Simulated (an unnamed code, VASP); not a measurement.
# WSe2: VASP beside the unnamed code

One calculation is typed for both programs; each brings its own data sets. How far apart do they land? The two relaxations start from unlike cells of this crystal (the structure described is the unnamed code's start), so only their ends are compared.

Calculated with the unnamed code; plane waves, with VASP 6.6.1 beside it; BLYP.

## (1) Starting point

The structure is hexagonal, space group P6_3/mmc (No. 194). The conventional cell has a = 3.290 Å, b = 3.290 Å, c = 12.970 Å, α = 90.00°, β = 90.00°, γ = 120.00°. Nearest to W lie 6 Se at 2.53 Å. Nearest to Se lie 3 W at 2.53 Å. Farther neighbours and most contacts between anions are not listed.

Coordinates:

```cif
data_structure
_symmetry_space_group_name_H-M 'P 1'
_symmetry_Int_Tables_number 1
_cell_length_a 3.2900
_cell_length_b 3.2900
_cell_length_c 12.9700
_cell_angle_alpha 90.000
_cell_angle_beta 90.000
_cell_angle_gamma 120.000
_cell_volume 121.58
loop_
_atom_site_label
_atom_site_type_symbol
_atom_site_fract_x
_atom_site_fract_y
_atom_site_fract_z
_atom_site_occupancy
W1 W 0.33333 0.66667 0.25000 1
W2 W 0.66667 0.33333 0.75000 1
Se3 Se 0.33333 0.66667 0.62100 1
Se4 Se 0.66667 0.33333 0.12100 1
Se5 Se 0.33333 0.66667 0.87900 1
Se6 Se 0.66667 0.33333 0.37900 1
```

## (2) the unnamed code: relaxation of cell and atoms, BLYP

The unnamed code runs on its default PAW (the set named soft_2) files.

The relaxed volume is the usual yardstick between codes: in a stiff, nearly cubic crystal its relative difference is about their pressure difference at one cell divided by the bulk modulus.

File input.yaml:

```yaml
crystal:
  lattice:
    - [3.29, 0.0, 0.0]
    - [-1.645, 2.8492235785, 0.0]
    - [0.0, 0.0, 12.97]
  atoms:
    - { symbol: W, position: [0.3333333333, 0.6666666667, 0.25] }
    - { symbol: W, position: [0.6666666667, 0.3333333333, 0.75] }
    - { symbol: Se, position: [0.3333333333, 0.6666666667, 0.621] }
    - { symbol: Se, position: [0.6666666667, 0.3333333333, 0.121] }
    - { symbol: Se, position: [0.3333333333, 0.6666666667, 0.879] }
    - { symbol: Se, position: [0.6666666667, 0.3333333333, 0.379] }
kpoints:
  mp_grid: { grid: [9, 9, 2] }
hamiltonian:
  xc: blyp
scf:
  occupations: { method: gaussian, width: 0.02 }
output:
  forces: true
  stress: true
  eigenvalues: true
relax:
  adjacent_minimum: "off"
  f_tol: 0.005
  max_steps: 60
  cell: { stress_tol: 0.03 }
```

Run with:

```
> dft run input.yaml --threads 4 --pin off --max-ram 16384MiB --backend cpu --events-out ev --progress --plain --runs-dir out
```

Numbers of over 12 decimals in the logs are rounded to 6 here.

Log:

```text
Engine: dft, aarch64-unknown-linux-gnu
Pseudopotentials: kind: paw
Pseudopotential: W, paw, valence charge 14, recommended cutoff 420 eV (normal), W.paw
Pseudopotential: Se, paw, valence charge 16, recommended cutoff 420 eV (normal), Se.paw
Functional definition: BLYP
  parameter beta = 0.0042
  parameter a = 0.04918
  parameter b = 0.132
  parameter c = 0.2533
  parameter d = 0.349
  exchange = b88_x(beta = beta)
  correlation = lyp_c(a = a, b = b, c = c, d = d)
Crystal: 6 atoms, lattice volume = 121.580 Å³
Basis set: ecut = 420 eV, 2419 PW (Γ), exchange–correlation on 48×48×180 points (8 copies of the dense FFT grid, shifted against one another)
Bands: 56, of which v1, the nominal top of the filled ones, is band 46 counted from 1 (45 counted from 0)
Symmetry: 24 space group operations
Space group: P63/mmc (ITA 194), of the structure as read, at distance tolerance 5.0e-5 Å
k-points: 24 of 162
Non-local potential: W, projectors of the file, l = 0: 3, l = 1: 2, l = 2: 2, l = 3: 1
Non-local potential: Se, projectors of the file, l = 0: 2, l = 1: 2, l = 2: 3, l = 3: 1
PAW form: soft (Blöchl's): semilocal exchange-correlation on the pseudo side does not see the compensation charge
PAW frozen core: W, regenerated for the run's functional, and the local potential with it (the file was generated under x = pbe(κ = 0.804, μ = 0.219515), c = pbe(β = 0.066725))
PAW frozen core: Se, regenerated for the run's functional, and the local potential with it (the file was generated under x = pbe(κ = 0.804, μ = 0.219515), c = pbe(β = 0.066725))
PAW one-centre angular grid: W, 590 points (default); XC on 64 Gauss nodes
PAW one-centre angular grid: Se, 590 points (default); XC on 64 Gauss nodes
Initial density: superposition of atomic densities (neutral atoms: chi_scale 0, normalization atom), corrected by the library's trained network
Initial wavefunctions: pseudopotential atomic-orbital guess
Functional: x = b88, c = lyp
SCF iter   1: F=—  HF=-42741.168984 eV  |F-HF|=—  |Δ(HF+E_count)|=         —  Δρ=9.87e-3  dr2=1.28e-1  ethr=1.77e-3  ⟨swp⟩=6.5  Hψ=4935  notcnv=0  defer=2
preconditioner: auto → Resta (q_TF=auto, 2.604 Å⁻¹)  ε∞=6.1  [insulator: Δε(μ)=1.099 eV  Ē_g=8.974 eV  σ=0.020 eV  W_gap=1.00  n_scr=40 (ndim 8)  ℏωp=20.2 eV  f_vac=0.044  D(μ)=0.00/eV (n_scr^D=0)  ε∞_Penn≈6.1]
SCF iter   2: F=—  HF=-42741.152763 eV  |F-HF|=—  |Δ(HF+E_count)|=   1.62e-2  Δρ=5.16e-3  dr2=2.88e-2  ethr=1.39e-4  ⟨swp⟩=2.0  Hψ=1946  notcnv=0  defer=59
SCF iter   3: F=—  HF=-42741.149300 eV  |F-HF|=—  |Δ(HF+E_count)|=   3.46e-3  Δρ=2.26e-3  dr2=1.06e-2  ethr=3.13e-5  ⟨swp⟩=3.0  Hψ=2570  notcnv=0  defer=59
SCF iter   4: F=—  HF=-42741.147837 eV  |F-HF|=—  |Δ(HF+E_count)|=   1.46e-3  Δρ=4.59e-4  dr2=1.47e-4  ethr=1.15e-5  ⟨swp⟩=2.0  Hψ=1898  notcnv=0  defer=59
SCF iter   5: F=—  HF=-42741.147874 eV  |F-HF|=—  |Δ(HF+E_count)|=   3.72e-5  Δρ=6.75e-5  dr2=3.82e-6  ethr=1.60e-7  ⟨swp⟩=2.0  Hψ=1717  notcnv=0  defer=59
SCF iter   6: F=—  HF=-42741.147831 eV  |F-HF|=—  |Δ(HF+E_count)|=   4.22e-5  Δρ=2.41e-5  dr2=7.29e-7  ethr=4.15e-9  ⟨swp⟩=2.0  Hψ=2341  notcnv=0  defer=59
SCF iter   7: F=-42741.147832 eV  HF=-42741.147832 eV  |F-HF|=2.60e-8  |Δ(HF+E_count)|=   4.48e-7  Δρ=6.78e-6  dr2=4.79e-8  ethr=1.09e-10  ⟨swp⟩=8.1  Hψ=6423  notcnv=0
SCF 1 converged in 7 iterations: F = -42741.147832 eV  dr2 = 4.79e-8
  greatest PAW one-centre occupation: 1.000 electrons in one spin orbital (limit 2), on the Se atom at site 4 (counted from 0), in its partial waves of l = 2
relax step   1: F+E_penalty+E_count = -42741.14783191 eV  Δ(F+E_penalty+E_count) = +0.000e0 eV  max|allowed force component| = 5.140e-1 eV/Å  Δτ_max = 0.0000 Å  P = +10.618 GPa  Ω = 121.580 Å³  (7 SCF iters, dr2 threshold 1.00e-7 eV, accepted)
[...]
relax step  29: F+E_penalty+E_count = -42741.71929137 eV  Δ(F+E_penalty+E_count) = +1.357e-4 eV  max|allowed force component| = 1.485e-3 eV/Å  Δτ_max = 0.0068 Å  P = +0.002 GPa  Ω = 210.486 Å³  energy of the carried Pulay correction = -2.151e-3 eV  (9 SCF iters, accepted)
[...]
relax step  30: F+E_penalty+E_count = -42741.72167681 eV  Δ(F+E_penalty+E_count) = -2.385e-3 eV  max|allowed force component| = 8.451e-4 eV/Å  Δτ_max = 0.0000 Å  P = +0.004 GPa  Ω = 210.486 Å³  stress off target by 2.03e-2 GPa  SCF on the basis re-selected at this cell (its energy is not comparable with the rows above)  (11 SCF iters)
basis re-selected at this cell: Δ(F+E_penalty+E_count) = -2.385e-3 eV, ΔP = +0.002 GPa vs the last step (what re-selecting the basis moved, of the pressure what is left beyond the Pulay correction that the steps carried, after the strain that the cell walked since its last selection, with what the two solves' SCF thresholds leave and, on support functions, any second-order correction that the steps lacked; it is no measure of the basis error at this ecutwfc). The dense FFT grid was sized anew with the basis: this SCF ran on 24×24×144 points, the steps before it on 24×24×135, so part of this shift can come from that change (see relax.cell in the input reference). [rest of the remark cut]
SCF converged after 11 iterations
Free energy (F): -42741.721677 eV
Harris-Foulkes:  -42741.721677 eV  (|F-HF|=6.55e-11)
Internal energy: -42741.721677 eV  (E = F + TS)
E sigma→0 (E₀):  -42741.721677 eV
Fermi energy:    6.088220 eV
--- Per-component energies (eV) ---
  E_band       = -2336.009622
  E_kinetic    = 1374.118102
  E_local      = -27631.640491  (includes V_loc(G=0)·N_el)
  E_nonlocal   = -2391.999338
  E_hartree    = 13268.633224
  E_xc         = -936.932386
  E_vxc        = -849.713795  (∫ρ·V_xc dr)
  E_paw        = -24878.262598  (= ΣΔE_a)
  E_vpaw       = 625.962423  (= ΣTr[D̂ρ^β])
  E_aug_tail   = -0.002510  (compensation charges beyond the density's cutoff)
  E_ewald      = -1547.061114
  E_core_change = 1.425434  (= ΣΔE_core)
  E_smearing   = -0.000000  (= −TS)
  E_closure    = 0.000000  (closes the sum)
  Σ components = -42741.721677   (vs F -42741.721677, Δ=0.00e0)
--- Forces (eV/Å), atoms counted from 1 ---
  atom   1  W     -0.00000000    -0.00000000     0.00000000
  atom   2  W      0.00000000     0.00000000    -0.00000000
  atom   3  Se    -0.00000000    -0.00000000    -0.00084514
  atom   4  Se     0.00000000     0.00000000    -0.00084514
  atom   5  Se    -0.00000000    -0.00000000     0.00084514
  atom   6  Se     0.00000000     0.00000000     0.00084514
  max |Σ_I F_I| component: 3.47e-18 eV/Å
--- Stress (GPa, compression-positive) ---
       -0.003899       0.000000      -0.000000
        0.000000      -0.003899      -0.000000
       -0.000000      -0.000000       0.020339
  P = ⅓ Tr σ = 0.0042 GPa (0.042 kbar)
--- Band table (eV; the first three rows and the last of 24) ---
  k-point 0: bands = [... 42 lower, 4.1122, 4.1122, 5.3195, 5.3445, 8.1092, 8.1092, 8.1092, 8.1092, ... 6 higher]
  k-point 1: bands = [... 42 lower, 4.1122, 4.1122, 5.3321, 5.3321, 8.1092, 8.1092, 8.1092, 8.1092, ... 6 higher]
  k-point 2: bands = [... 42 lower, 4.2544, 4.2667, 5.2266, 5.2423, 7.7051, 7.7518, 7.8137, 7.8300, ... 6 higher]
  k-point 23: bands = [... 42 lower, 3.2840, 3.2840, 5.4377, 5.4377, 6.7387, 6.7387, 8.3162, 8.3162, ... 6 higher]
--- Relaxed structure (26 steps of the walk, 26 accepted, 4 SCFs on fresh bases) ---
  F+E_penalty+E_count = -42741.72167681 eV   max|allowed force component| = 8.451e-4 eV/Å   (the final SCF, on the basis selected at the relaxed cell)
  cell:  # Å, volume = 210.4865 Å³
    - [3.408813, 0, 0.0]
    - [-1.704406, 2.952119, 0.0]
    - [0.0, 0.0, 20.916415]
  atoms:
    - { symbol: W, position: [0.333333, 0.666667, 0.25] }
    - { symbol: W, position: [0.666667, 0.333333, 0.750000] }
    - { symbol: Se, position: [0.333333, 0.666667, 0.669897] }
    - { symbol: Se, position: [0.666667, 0.333333, 0.169897] }
    - { symbol: Se, position: [0.333333, 0.666667, 0.830103] }
    - { symbol: Se, position: [0.666667, 0.333333, 0.330103] }
```

It took 80 s on 4 threads of Arm Neoverse V2, shared host; peak memory 0.77 GiB.

Reading the cycles: dr2 is the Hartree energy of the density residual (eV), the measure of convergence; HF is the Harris–Foulkes estimate of the energy, which meets the free energy F at convergence.

[end of part 1 of 2]

[Lines on the potential files, build, host, timing and source positions are cut from VASP's logs without a mark.]

[Logs are printed without paths, hosts, clocks, repeated set-up lines and the standing remarks that a program may print on its own settings, such as how far it seeks lower states.]

[Hosts, paths, dates, database ids (printed as entryN), source tags and the programs' standing remarks are cut or masked in the printed files.]

[VASP runs that did not converge can be left out without a line of their own.]
